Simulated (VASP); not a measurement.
# NaMgCr3O8 (Cm) in VASP: single point with PBE+U

Aim: the single point of NaMgCr3O8 with PBE+U.

All numbers are computed with VASP 6.6.1; they aren't measurements. Logs are shortened: lines on timing, memory, paths and dates and some standing lists are left out, and cuts for length are marked.

**1. The cell of the first run**

The structure is monoclinic, space group Cm (No. 8). Conventional cell: a = 8.852 Å, b = 5.653 Å, c = 6.581 Å, α = 90.00°, β = 90.49°, γ = 90.00°. Within 2.1 Å of Cr (site symmetry m) lie 4 O at 1.61 to 1.83 Å. Within 2.6 Å of Cr (site symmetry m) lie 6 O at 2.00 to 2.05 Å. Within 2.2 Å of Cr (site symmetry m) lie 4 O at 1.68 to 1.80 Å. Within 2.8 Å of Mg (site symmetry m) lie 4 O at 2.01 to 2.03 Å and 1 Cr at 2.78 Å. Within 3.1 Å of Na (site symmetry m) lie 6 O at 2.35 to 2.47 Å. Within 2.1 Å of O (site symmetry m) lie 1 Cr at 1.61 Å. O (site symmetry m) has 1 Cr at 1.68 Å and 1 Mg at 2.01 Å within 2.2 Å. Within 2.4 Å of O (site symmetry m) lie 2 Cr at 1.80 to 2.04 Å and 1 Mg at 2.02 Å.

**2. Single point, PBE+U, collinear spin, ferromagnetic start**

Input file INCAR:

```
SYSTEM = NaMgCr3O8
PREC = Accurate
ENCUT = 520
EDIFF = 1E-6
ISMEAR = -1
SIGMA = 0.02
LREAL = .False.
LASPH = .True.
NELM = 150
ALGO = Normal
ISIF = 2
LWAVE = .False.
LCHARG = .True.
ISPIN = 2
MAGMOM = 1.7 1.7 1.7 0 0 0 0 0 0 0 0 0 0
LORBIT = 11
LMAXMIX = 4
LDAU = .True.
LDAUTYPE = 2
LDAUL = 2 -1 -1 -1
LDAUU = 3.7 0 0 0
LDAUJ = 0 0 0 0
LDAUPRINT = 1
GGA = PE
LELF = .True.
LVHAR = .True.
NBANDS = 62
```

Input file KPOINTS:

```
Automatic mesh
0
Gamma
  4 4 3
  0 0 0
```

Input file POSCAR:

```
NaMgCr3O8
1.0
    4.4259774156     -2.8262811994      0.0000000000
    4.4259774156      2.8262811994      0.0000000000
   -0.0562777764      0.0000000000      6.5811330435
Cr Mg Na O
3 1 1 8
Direct
    0.3483429877      0.3483429877      0.7284516131
    0.0022929461      0.0022929461      0.5021426484
    0.6416425363      0.6416425363      0.2630036622
    0.6622239023      0.6622239023      0.7403306896
    0.0042046071      0.0042046071      0.0096912911
    0.2734161831      0.2734161831      0.9499215673
    0.7262111225      0.7262111225      0.0347183560
    0.7727781329      0.7727781329      0.4735050316
    0.2266763271      0.2266763271      0.5333529879
    0.7776441955      0.2850770131      0.2913671414
    0.7263179006      0.2531731458      0.7160729350
    0.2531731458      0.7263179006      0.7160729350
    0.2850770131      0.7776441955      0.2913671414
```

Potentials or basis: VASP PAW PBE potentials, release 64 (Cr_pv, Mg, Na_pv, O).

Started as:

```sh
$ cat potpaw_PBE.64/Cr_pv/POTCAR potpaw_PBE.64/Mg/POTCAR potpaw_PBE.64/Na_pv/POTCAR potpaw_PBE.64/O/POTCAR > POTCAR
$ mpirun -np 1 vasp_std > vasp.out
```

OUTCAR:

```text
SYSTEM = NaMgCr3O8
   PREC = Accurate
   ENCUT = 520
   EDIFF = 1E-6
   ISMEAR = -1
   LREAL = .False.
   LASPH = .True.
   NELM = 150
   ISIF = 2
   ISPIN = 2
   LORBIT = 11
   GGA = PE

 ion  position               nearest neighbor table
   1  0.348  0.348  0.728-   6 1.61   9 1.67  11 1.83  12 1.83   4 2.78   4 3.27   4 3.27
   2  0.002  0.002  0.502-   9 2.00  10 2.01  13 2.01   8 2.04  12 2.05  11 2.05   4 3.41
   3  0.642  0.642  0.263-   7 1.68  10 1.71  13 1.71   8 1.80   4 3.15
   4  0.662  0.662  0.740-   7 2.01   8 2.02  11 2.03  12 2.03   1 2.78   3 3.15   1 3.27   1 3.27
                             2 3.41
   5  0.004  0.004  0.010-  10 2.35  13 2.35
   6  0.273  0.273  0.950-   1 1.61
   7  0.726  0.726  0.035-   3 1.68   4 2.01
   8  0.773  0.773  0.474-   3 1.80   4 2.02   2 2.04
   9  0.227  0.227  0.533-   1 1.67   2 2.00
  10  0.778  0.285  0.291-   3 1.71   2 2.01   5 2.35
  11  0.726  0.253  0.716-   1 1.83   4 2.03   2 2.05
  12  0.253  0.726  0.716-   1 1.83   4 2.03   2 2.05
  13  0.285  0.778  0.291-   3 1.71   2 2.01   5 2.35

  LATTYP: Found a base centered monoclinic cell.
 ALAT       =     8.8519548312
 B/A-ratio  =     0.6385665660
 C/A-ratio  =     0.7434938148
 COS(beta)  =    -0.0085510684

  Lattice vectors:

 A1 = (   4.4259774156,  -2.8262811994,   0.0000000000)
 A2 = (   4.4259774156,   2.8262811994,   0.0000000000)
 A3 = (  -0.0562777764,   0.0000000000,   6.5811330435)

Analysis of symmetry for initial positions (statically):
=====================================================================
 Subroutine PRICEL returns:
 Original cell was already a primitive cell.

 Routine SETGRP: Setting up the symmetry group for a
 base centered monoclinic supercell.

 Subroutine GETGRP returns: Found  2 space group operations
 (whereof  2 operations were pure point group operations)
 out of a pool of  4 trial point group operations.

The static configuration has the point symmetry C_1h.

Analysis of symmetry for dynamics (positions and initial velocities):
=====================================================================
 Subroutine PRICEL returns:
 Original cell was already a primitive cell.

 Routine SETGRP: Setting up the symmetry group for a
 base centered monoclinic supercell.

 Subroutine GETGRP returns: Found  2 space group operations
 (whereof  2 operations were pure point group operations)
 out of a pool of  4 trial point group operations.

[... 289 lines left out ...]
      1     -42.7953      1.00000
      2     -42.6781      1.00000
      3     -42.5063      1.00000
      4     -42.3868      1.00000
      5     -42.3756      1.00000
      6     -42.3395      1.00000
[... 1026 lines left out ...]
     57       5.3098      0.00000
     58       6.0358      0.00000
 Fermi energy:         2.8082644109

 spin component 2

 k-point     1 :       0.0000    0.0000    0.0000
  band No.  band energies     occupation
      1     -42.0821      1.00000
      2     -41.9311      1.00000
      3     -41.1065      1.00000
      4     -40.9571      1.00000
      5     -40.8939      1.00000
      6     -40.8119      1.00000
[... 1026 lines left out ...]
     57       6.8464      0.00000
     58       7.4286      0.00000
 [bands above 58 left out]

------------------------ aborting loop because EDIFF is reached ----------------------------------------

  FORCE on cell =-STRESS in cart. coord.  units (eV):
  Direction    XX          YY          ZZ          XY          YZ          ZX
  --------------------------------------------------------------------------------------
  -------------------------------------------------------------------------------------
  Total        0.5992433      0.1055657      0.7048382      0.0000000      0.0000000      0.0081560
  in kB        5.8312085      1.0272545      6.8587468      0.0000000      0.0000000      0.0793653
  external PRESSURE =       4.5724033 kB  Pullay stress =       0.0000000 kB

 VOLUME and BASIS-vectors are now :
 -----------------------------------------------------------------------------
  energy-cutoff  :      520.00
  volume of cell :      164.65
      direct lattice vectors                 reciprocal lattice vectors
     4.425977416 -2.826281199  0.000000000     0.112969397 -0.176910917  0.000966044
     4.425977416  2.826281199  0.000000000     0.112969397  0.176910917  0.000966044
    -0.056277776  0.000000000  6.581133044     0.000000000  0.000000000  0.151949519

 POSITION                                       TOTAL-FORCE (eV/Angst)
 -----------------------------------------------------------------------------------
      3.04252      0.00000      4.79404         0.254138     -0.000000     -0.151109
     -0.00796      0.00000      3.30467        -0.074196     -0.000000     -0.009660
      5.66499      0.00000      1.73086        -0.019109     -0.000000      0.077622
      5.82031      0.00000      4.87221        -0.019893     -0.000000     -0.017783
      0.03667      0.00000      0.06378        -0.008064     -0.000000      0.009476
      2.36681      0.00000      6.25156        -0.141310     -0.000000      0.289711
      6.42643      0.00000      0.22849         0.165704     -0.000000     -0.306184
      6.81395      0.00000      3.11620         0.076480     -0.000000      0.145862
      1.97651      0.00000      3.51007        -0.057538     -0.000000     -0.094370
      4.68718     -1.39213      1.91753        -0.129694     -0.116040     -0.036798
      4.29491     -1.33724      4.71257         0.041589     -0.063328      0.065015
      4.29491      1.33724      4.71257         0.041589      0.063328      0.065015
      4.68718      1.39213      1.91753        -0.129694      0.116040     -0.036798
 -----------------------------------------------------------------------------------
    total drift:                                0.001344      0.000000     -0.001198

  FREE ENERGIE OF THE ION-ELECTRON SYSTEM (eV)
  ---------------------------------------------------
  free  energy   TOTEN  =       -86.2457655351 eV

  energy  without entropy=      -86.2457655350  energy(sigma->0) =      -86.24576554

 total charge

# of ion       s       p       d       tot
------------------------------------------
    1        0.488   6.594   4.362  11.445
    2        0.272   6.298   3.884  10.454
    3        0.490   6.566   4.253  11.309
    4        0.144   0.154   0.065   0.364
    5        0.046   5.988   0.000   6.033
    6        1.604   3.357   0.000   4.961
    7        1.575   3.446   0.000   5.022
    8        1.560   3.480   0.000   5.040
    9        1.589   3.414   0.000   5.003
   10        1.576   3.432   0.000   5.008
   11        1.559   3.479   0.000   5.038
   12        1.559   3.479   0.000   5.038
   13        1.576   3.432   0.000   5.008
--------------------------------------------------
tot         14.038  53.120  12.564  79.723

 magnetization (x)

# of ion       s       p       d       tot
------------------------------------------
    1        0.013   0.017   1.173   1.203
    2        0.025   0.027   2.906   2.958
    3        0.004   0.009   1.098   1.111
    4        0.005   0.000   0.001   0.006
    5        0.001  -0.000   0.000   0.000
    6       -0.001  -0.105   0.000  -0.107
    7       -0.001  -0.044   0.000  -0.045
    8       -0.002   0.001   0.000  -0.001
    9       -0.003  -0.107   0.000  -0.110
   10       -0.002  -0.066   0.000  -0.068
   11       -0.001  -0.008   0.000  -0.008
   12       -0.001  -0.008   0.000  -0.008
   13       -0.002  -0.066   0.000  -0.068
--------------------------------------------------
tot          0.036  -0.349   5.177   4.864
```

It took 8 min on 1 thread of Intel Xeon Platinum 8259CL at 2.50GHz (Skylake/Cascade Lake), shared host; peak memory 0.48 GiB.

What came out:

```
Free energy                                           : -86.2458 eV
Pressure                                              : 0.5 GPa
Largest force                                         : 0.348 eV/Å
Band gap on the k mesh                                : 0.92 eV
Net moment                                            : 5.00 μB per cell
Site moments                                          : Cr +1.20, +2.96, +1.11; Mg +0.01; Na +0.00; O -0.11, -0.04, -0.00, -0.07, -0.01 (each value once) μB
Valence electrons inside the program's atomic spheres : Cr 11.45, 10.45, 11.31; Mg 0.36; Na 6.03; O 4.96, 5.02, 5.04, 5.00, 5.01 (each value once)
```

Forces in eV/Å, atoms in the order of the input:
```
Cr   0.254  0.000 -0.151
Cr  -0.074  0.000 -0.010
Cr  -0.019  0.000  0.078
Mg  -0.020  0.000 -0.018
Na  -0.008  0.000  0.009
O   -0.141  0.000  0.290
O    0.166  0.000 -0.306
O    0.076  0.000  0.146
O   -0.058  0.000 -0.094
O   -0.130 -0.116 -0.037
O    0.042 -0.063  0.065
O    0.042  0.063  0.065
O   -0.130  0.116 -0.037
```

Levels at points of the mesh, in eV from the valence-band top:
Spin up:
| k point | band 46 | band 47 | band 48 | band 49 | band 50 | band 51 | band 52 | band 53 |
| --- | --- | --- | --- | --- | --- | --- | --- | --- |
| (0.00, 0.00, 0.00) | -1.54 | -1.01 | -0.56 | -0.07 | 0.93 | 1.46 | 1.83 | 2.17 |
| (0.50, 0.00, 0.00) | -1.26 | -0.99 | -0.43 | 0.00 | 1.11 | 1.38 | 1.87 | 1.95 |
| (0.50, 0.50, 0.00) | -1.31 | -0.90 | -0.39 | -0.18 | 1.08 | 1.28 | 1.89 | 2.29 |
Spin down:
```csv
k point,band 41,band 42,band 43,band 44,band 45,band 46,band 47,band 48
"(0.00, 0.00, 0.00)",-2.07,-1.62,-1.58,-1.19,1.85,2.30,2.43,2.75
"(0.50, 0.00, 0.00)",-2.10,-1.96,-1.60,-1.54,2.06,2.34,2.49,2.76
"(0.50, 0.50, 0.00)",-1.83,-1.70,-1.52,-1.22,1.95,2.14,2.68,2.85
```

Eigenvalues of the final occupation matrices:
| site | spin | trace | eigenvalues |
| --- | --- | --- | --- |
| site 1 d | 1 | 2.79 | 0.41 0.41 0.46 0.54 0.96 |
| site 1 d | 2 | 1.62 | 0.16 0.25 0.34 0.40 0.48 |
| site 2 d | 1 | 3.41 | 0.29 0.32 0.93 0.94 0.94 |
| site 2 d | 2 | 0.50 | 0.04 0.04 0.05 0.18 0.19 |
| site 3 d | 1 | 2.70 | 0.36 0.43 0.47 0.48 0.96 |
| site 3 d | 2 | 1.60 | 0.19 0.24 0.36 0.41 0.41 |

Caveat: the run started ferromagnetic, and an antiferromagnetic order may lie lower in energy.
